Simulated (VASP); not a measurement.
# BCl3 (P6_3/m) in VASP: single point with r2SCAN

Aim: the single point of BCl3 with r2SCAN.

All numbers are computed with VASP 6.6.1; they aren't measurements. Logs are shortened: lines on timing, memory, paths and dates and some standing lists are left out, and cuts for length are marked.

## 1. Starting point

It takes space group P6_3/m (No. 176, hexagonal). Conventional cell: a = 6.198 Å, b = 6.198 Å, c = 6.657 Å, α = 90.00°, β = 90.00°, γ = 120.00°. Around B (site symmetry -6) lie 3 Cl at 1.74 Å. Cl (site symmetry m) is surrounded by 1 B at 1.74 Å.

The cell comes from a database or a generator and needn't be the stable form of this composition.

## 2. Single point, r2SCAN

POSCAR reads:

```
BCl3
1.0
    6.1984867546      0.0000002894      0.0000000000
   -3.0992436280      5.3680468498      0.0000000000
    0.0000000000      0.0000000000      6.6569389885
B Cl
2 6
Direct
    0.3333333333      0.6666666667      0.2500000000
    0.6666666667      0.3333333333      0.7500000000
    0.0630447774      0.3763980964      0.2500000000
    0.6866466811      0.0630447774      0.7500000000
    0.3763980964      0.3133533189      0.7500000000
    0.6236019036      0.6866466811      0.2500000000
    0.3133533189      0.9369552226      0.2500000000
    0.9369552226      0.6236019036      0.7500000000
```

INCAR.step1 reads:

```
PREC     = Accurate       # precision mode
ENCUT    = 520            # plane-wave cutoff, eV
ISMEAR   = 0              # smearing method
SIGMA    = 0.02           # smearing width, eV
LREAL    = False          # projectors in reciprocal space
LASPH    = True           # aspherical terms in the spheres
NELM     = 100            # most SCF steps
NBANDS   = 34             # bands
GGA      = PE             # functional
ALGO     = Normal         # electronic algorithm
EDIFF    = 1E-4           # SCF threshold, eV
LWAVE    = True           # write WAVECAR
LCHARG   = False          # write CHGCAR
```

INCAR.step2 reads:

```
PREC     = Accurate       # precision mode
ENCUT    = 520            # plane-wave cutoff, eV
EDIFF    = 1E-6           # SCF threshold, eV
ISMEAR   = 0              # smearing method
SIGMA    = 0.02           # smearing width, eV
LREAL    = False          # projectors in reciprocal space
LASPH    = True           # aspherical terms in the spheres
NELM     = 100            # most SCF steps
ALGO     = Normal         # electronic algorithm
ISIF     = 2              # what is computed and relaxed
LWAVE    = False          # write WAVECAR
LCHARG   = False          # write CHGCAR
METAGGA  = R2SCAN         # meta-GGA
LMIXTAU  = True         
NBANDS   = 34             # bands
ISTART   = 1
```

KPOINTS reads:

```
Automatic mesh
0
Gamma
  6 6 4
```

Potentials or basis: VASP PAW PBE potentials, release 64 (B, Cl).

Command:

```
cat potpaw_PBE.64/B/POTCAR potpaw_PBE.64/Cl/POTCAR > POTCAR
cp INCAR.step1 INCAR
mpirun -np 1 vasp_std > vasp.out
cp INCAR.step2 INCAR
mpirun -np 1 vasp_std > vasp.out
```

OUTCAR:

```text
PREC = Accurate
   ENCUT = 520
   EDIFF = 1E-6
   ISMEAR = 0
   LREAL = False
   LASPH = True
   NELM = 100
   ISIF = 2
   METAGGA = R2SCAN
   ISTART = 1

 ion  position               nearest neighbor table
   1  0.333  0.667  0.250-   3 1.74   6 1.74   7 1.74
   2  0.667  0.333  0.750-   8 1.74   5 1.74   4 1.74
   3  0.063  0.376  0.250-   1 1.74
   4  0.687  0.063  0.750-   2 1.74
   5  0.376  0.313  0.750-   2 1.74
   6  0.624  0.687  0.250-   1 1.74
   7  0.313  0.937  0.250-   1 1.74
   8  0.937  0.624  0.750-   2 1.74

  LATTYP: Found a hexagonal cell.
 ALAT       =     6.1984867546
 C/A-ratio  =     1.0739619607

  Lattice vectors:

 A1 = (   6.1984867546,   0.0000002894,   0.0000000000)
 A2 = (  -3.0992436280,   5.3680468498,   0.0000000000)
 A3 = (   0.0000000000,   0.0000000000,   6.6569389885)

Analysis of symmetry for initial positions (statically):
=====================================================================
 Subroutine PRICEL returns:
 Original cell was already a primitive cell.

 Routine SETGRP: Setting up the symmetry group for a
 hexagonal supercell.

 Subroutine GETGRP returns: Found 12 space group operations
 (whereof  6 operations were pure point group operations)
 out of a pool of 24 trial point group operations.

The static configuration has the point symmetry S_6 .
 The point group associated with its full space group is C_6h.

Analysis of symmetry for dynamics (positions and initial velocities):
=====================================================================
 Subroutine PRICEL returns:
 Original cell was already a primitive cell.

 Routine SETGRP: Setting up the symmetry group for a
 hexagonal supercell.

 Subroutine GETGRP returns: Found 12 space group operations
 (whereof  6 operations were pure point group operations)
 out of a pool of 24 trial point group operations.

The dynamic configuration has the point symmetry S_6 .
 The point group associated with its full space group is C_6h.

 Subroutine INISYM returns: Found 12 space group operations
 (whereof  6 operations are pure point group operations),
 and found     1 'primitive' translations

----------------------------------------------------------------------------------------

                                     Primitive cell

  volume of cell :     221.5014

  direct lattice vectors                    reciprocal lattice vectors
     6.198486755  0.000000289  0.000000000     0.161329694  0.093143752  0.000000000
    -3.099243628  5.368046850  0.000000000    -0.000000009  0.186287490  0.000000000
     0.000000000  0.000000000  6.656938989     0.000000000  0.000000000  0.150219193

  length of vectors
     6.198486755  6.198486755  6.656938989     0.186287490  0.186287490  0.150219193

  position of ions in fractional coordinates (direct lattice)
     0.333333333  0.666666667  0.250000000
     0.666666667  0.333333333  0.750000000
     0.063044777  0.376398096  0.250000000
     0.686646681  0.063044777  0.750000000
     0.376398096  0.313353319  0.750000000
     0.623601904  0.686646681  0.250000000
     0.313353319  0.936955223  0.250000000
     0.936955223  0.623601904  0.750000000

  ion indices of the primitive-cell ions
   primitive index   ion index
                 1           1
                 2           2
                 3           3
                 4           4
                 5           5
                 6           6
                 7           7
                 8           8

----------------------------------------------------------------------------------------

 KPOINTS: Automatic mesh

Automatic generation of k-mesh.
 Grid dimensions read from file:
 generate k-points for:    6    6    4

 Generating k-lattice:

  Cartesian coordinates                     Fractional coordinates (reciprocal lattice)
     0.026888282  0.015523959  0.000000000     0.166666667  0.000000000  0.000000000
    -0.000000001  0.031047915  0.000000000     0.000000000  0.166666667  0.000000000
     0.000000000  0.000000000  0.037554798     0.000000000  0.000000000  0.250000000

  Length of vectors
     0.031047915  0.031047915  0.037554798

  Shift w.r.t. Gamma in fractional coordinates (k-lattice)
     0.000000000  0.000000000  0.000000000

 Subroutine IBZKPT returns following result:
 ===========================================

 Found     24 irreducible k-points:

 Following reciprocal coordinates:
            Coordinates               Weight
  0.000000  0.000000  0.000000      1.000000
  0.166667  0.000000  0.000000      6.000000
  0.333333 -0.000000  0.000000      6.000000
  0.500000  0.000000  0.000000      3.000000
  0.166667  0.166667  0.000000      6.000000
  0.333333  0.166667  0.000000      6.000000
[... 16 lines left out ...]
 -0.333333  0.500000  0.500000      6.000000
  0.333333  0.333333  0.500000      2.000000
   k-points           NKPTS =     24   k-points in BZ     NKDIM =     24   number of bands    NBANDS=     34
   number of dos      NEDOS =    301   number of ions     NIONS =      8
   total plane-waves  NPLWV = 115200
   dimension x,y,z NGX =    48 NGY =   48 NGZ =   50
   dimension x,y,z NGXF=    96 NGYF=   96 NGZF=  100
   ions per type =               2   6
   NGX,Y,Z   is equivalent  to a cutoff of  12.87, 12.87, 12.49 a.u.
   NGXF,Y,Z  is equivalent  to a cutoff of  25.75, 25.75, 24.97 a.u.
 SYSTEM =  unknown system
   PREC   = accura    normal or accurate (medium, high low for compatibility)
   ISTART =      1    job   : 0-new  1-cont  2-samecut
   ICHARG =      0    charge: 1-file 2-atom 10-const
   ISPIN  =      1    spin polarized calculation?
   LNONCOLLINEAR =      F non collinear calculations
   LSORBIT =      F    spin-orbit coupling
   LASPH  =      T    aspherical Exc in radial PAW
   ENCUT  =  520.0 eV  38.22 Ry    6.18 a.u.  11.53 11.53 12.38*2*pi/ulx,y,z
   NELM   =    100;   NELMIN=  2; NELMDL=  0     # of ELM steps
   EDIFF  = 0.1E-05   stopping-criterion for ELM
   LREAL  =      F    real-space projection
   EDIFFG = 0.1E-04   stopping-criterion for IOM
   NSW    =      0    number of steps for IOM
   IBRION =     -1    ionic relax: 0-MD 1-quasi-New 2-CG
   NFREE  =      0    steps in history (QN), initial steepest desc. (CG)
   ISIF   =      2    stress and relaxation
   ISYM   =      2    0-nonsym 1-usesym 2-fastsym
   POTIM  = 0.5000    time-step for ionic-motion
   TEBEG  =    0.0;   TEEND  =   0.0 temperature during run
   PSTRESS=    0.0 pullay stress
   NELECT =      48.0000    total number of electrons
   NUPDOWN=      -1.0000    fix difference up-down
   EMIN   =  10.00;   EMAX   =-10.00  energy-range for DOS
   EFERMI =   0.00;   METHOD = LEGACY
   ISMEAR =     0;   SIGMA  =   0.02  broadening in eV -4-tet -1-fermi 0-gaus
   EFERMI_NEDOS =   21; number of points for ismear=-14 and -15
   IALGO  =     38    algorithm
   IMIX   =      4    mixing-type and parameters
     AMIX     =   0.40;   BMIX     =  1.00
     AMIX_MAG =   1.60;   BMIX_MAG =  1.00
  volume/ion in A,a.u.               =      27.69       186.85
  Fermi-wavevector in a.u.,A,eV,Ry     =   0.983323  1.858212 13.155813  0.966925
  Thomas-Fermi vector in A             =   2.114473
   LORBIT       =      0    0 simple, 1 ext, 2 COOP (PROOUT), +10 PAW based schemes
   METAGGA = R2SCAN    functional components
   LHFCALC =     F    Hartree Fock is set to
   AEXX    =    0.0000 exact exchange contribution
   IVDW    =     0    specifies the selected vdW correction
   LEPSILON=     F    determine dielectric tensor
   LRPA    =     F    only Hartree local field effects (RPA)
 non-spin polarized calculation
 Gauss-broadening in eV      SIGMA  =   0.02
  energy-cutoff  :      520.00
  volume of cell :      221.50
 maximum number of plane-waves:      6012
 NGX is ok and might be reduce to    48
   NGX = 23   NGY = 23   NGZ = 25

 number of electron      48.0000002 magnetization

 Free energy of the ion-electron system (eV)
  ---------------------------------------------------
  ext. energy  EPLUGINS =         0.00000000
  ---------------------------------------------------
  free energy    TOTEN  =       -59.92940789 eV

  energy without entropy =      -59.92940789  energy(sigma->0) =      -59.92940789

 E-fermi :  -2.0044     XC(G=0):  -7.6777

 val. band max:       -2.1061969077   @ k =   0.3333   0.3333   0.0000
 cond. band min:       3.0970785033   @ k =   0.0000   0.0000   0.0000
 fundamental gap:      5.2032754110
 Fermi energy:        -2.0044188632

 k-point     1 :       0.0000    0.0000    0.0000
  band No.  band energies     occupation
      1     -17.8520      2.00000
      2     -17.6745      2.00000
      3     -16.3994      2.00000
      4     -16.3994      2.00000
      5     -16.3735      2.00000
      6     -16.3735      2.00000
[... 26 lines left out ...]
     33       7.4910      0.00000
     34       7.6254      0.00000

 k-point     2 :       0.1667    0.0000    0.0000
  band No.  band energies     occupation
      1     -17.8285      2.00000
      2     -17.6695      2.00000
      3     -16.4269      2.00000
      4     -16.4164      2.00000
      5     -16.3838      2.00000
      6     -16.3673      2.00000
[... 26 lines left out ...]
     33       8.0104      0.00000
     34       8.0873      0.00000

 k-point     3 :       0.3333   -0.0000    0.0000
  band No.  band energies     occupation
      1     -17.7724      2.00000
      2     -17.6663      2.00000
      3     -16.4762      2.00000
      4     -16.4410      2.00000
      5     -16.4122      2.00000
      6     -16.3646      2.00000
[... 26 lines left out ...]
     33       8.2980      0.00000
     34       8.4260      0.00000
[... 704 lines left out ...]
 k-point    23 :      -0.3333    0.5000    0.5000
  band No.  band energies     occupation
      1     -17.7016      2.00000
      2     -17.7016      2.00000
      3     -16.4611      2.00000
      4     -16.4611      2.00000
      5     -16.4155      2.00000
      6     -16.4155      2.00000
[... 26 lines left out ...]
     33       7.6955      0.00000
     34       7.6955      0.00000

 k-point    24 :       0.3333    0.3333    0.5000
  band No.  band energies     occupation
      1     -17.6933      2.00000
      2     -17.6933      2.00000
      3     -16.4622      2.00000
      4     -16.4622      2.00000
      5     -16.4280      2.00000
      6     -16.4280      2.00000
[... 26 lines left out ...]
     33       7.3758      0.00000
     34       7.3758      0.00000

------------------------ aborting loop because EDIFF is reached ----------------------------------------

  FORCE on cell =-STRESS in cart. coord.  units (eV):
  Direction    XX          YY          ZZ          XY          YZ          ZX
  --------------------------------------------------------------------------------------
  -------------------------------------------------------------------------------------
  Total       -0.4087586     -0.4087586     -0.1006088     -0.0000002     -0.0000000     -0.0000000
  in kB       -2.9566570     -2.9566570     -0.7277295     -0.0000012     -0.0000000     -0.0000000
  external PRESSURE =      -2.2136811 kB  Pullay stress =       0.0000000 kB

 VOLUME and BASIS-vectors are now :
 -----------------------------------------------------------------------------
  energy-cutoff  :      520.00
  volume of cell :      221.50
      direct lattice vectors                 reciprocal lattice vectors
     6.198486755  0.000000289  0.000000000     0.161329694  0.093143752  0.000000000
    -3.099243628  5.368046850  0.000000000    -0.000000009  0.186287490  0.000000000
     0.000000000  0.000000000  6.656938989     0.000000000  0.000000000  0.150219193

 POSITION                                       TOTAL-FORCE (eV/Angst)
 -----------------------------------------------------------------------------------
     -0.00000      3.57870      1.66423         0.000000     -0.000000      0.000000
      3.09924      1.78935      4.99270        -0.000000     -0.000000      0.000000
     -0.77577      2.02052      1.66423         0.027829      0.054591     -0.000000
      4.06078      0.33843      4.99270        -0.033362      0.051396     -0.000000
      1.36194      1.68210      4.99270         0.061191      0.003195     -0.000000
      1.73730      3.68595      1.66423        -0.061191     -0.003195      0.000000
     -0.96154      5.02962      1.66423         0.033362     -0.051396     -0.000000
      3.87501      3.34752      4.99270        -0.027829     -0.054591     -0.000000
 -----------------------------------------------------------------------------------
    total drift:                               -0.000001      0.000000      0.000000

  FREE ENERGIE OF THE ION-ELECTRON SYSTEM (eV)
  ---------------------------------------------------
  free  energy   TOTEN  =       -59.9294078935 eV

  energy  without entropy=      -59.9294078935  energy(sigma->0) =      -59.92940789
```

Wall time 5.7 min (1 thread of Intel Xeon 6975P-C (Granite Rapids), shared host); peak memory 0.44 GiB.

Results:

```yaml
Free_energy: -59.9294 eV
Pressure: -0.2 GPa
Largest_force: 0.061 eV/Å
Band_gap_on_the_k_mesh: 5.20 eV, indirect (least direct gap 5.50 eV)
```

Forces on the atoms (eV/Å):
```
B    0.000  0.000  0.000
B    0.000  0.000  0.000
Cl   0.028  0.055  0.000
Cl  -0.033  0.051  0.000
Cl   0.061  0.003  0.000
Cl  -0.061 -0.003  0.000
Cl   0.033 -0.051  0.000
Cl  -0.028 -0.055  0.000
```

Stress tensor (GPa, compression positive):
```
-0.30  0.00  0.00
 0.00 -0.30  0.00
 0.00  0.00 -0.07
```

Caveat: the PAW data sets were made with another functional, which shifts forces and pressure a little. r2SCAN opens gaps a little over a GGA but as a rule still falls short of measured ones.
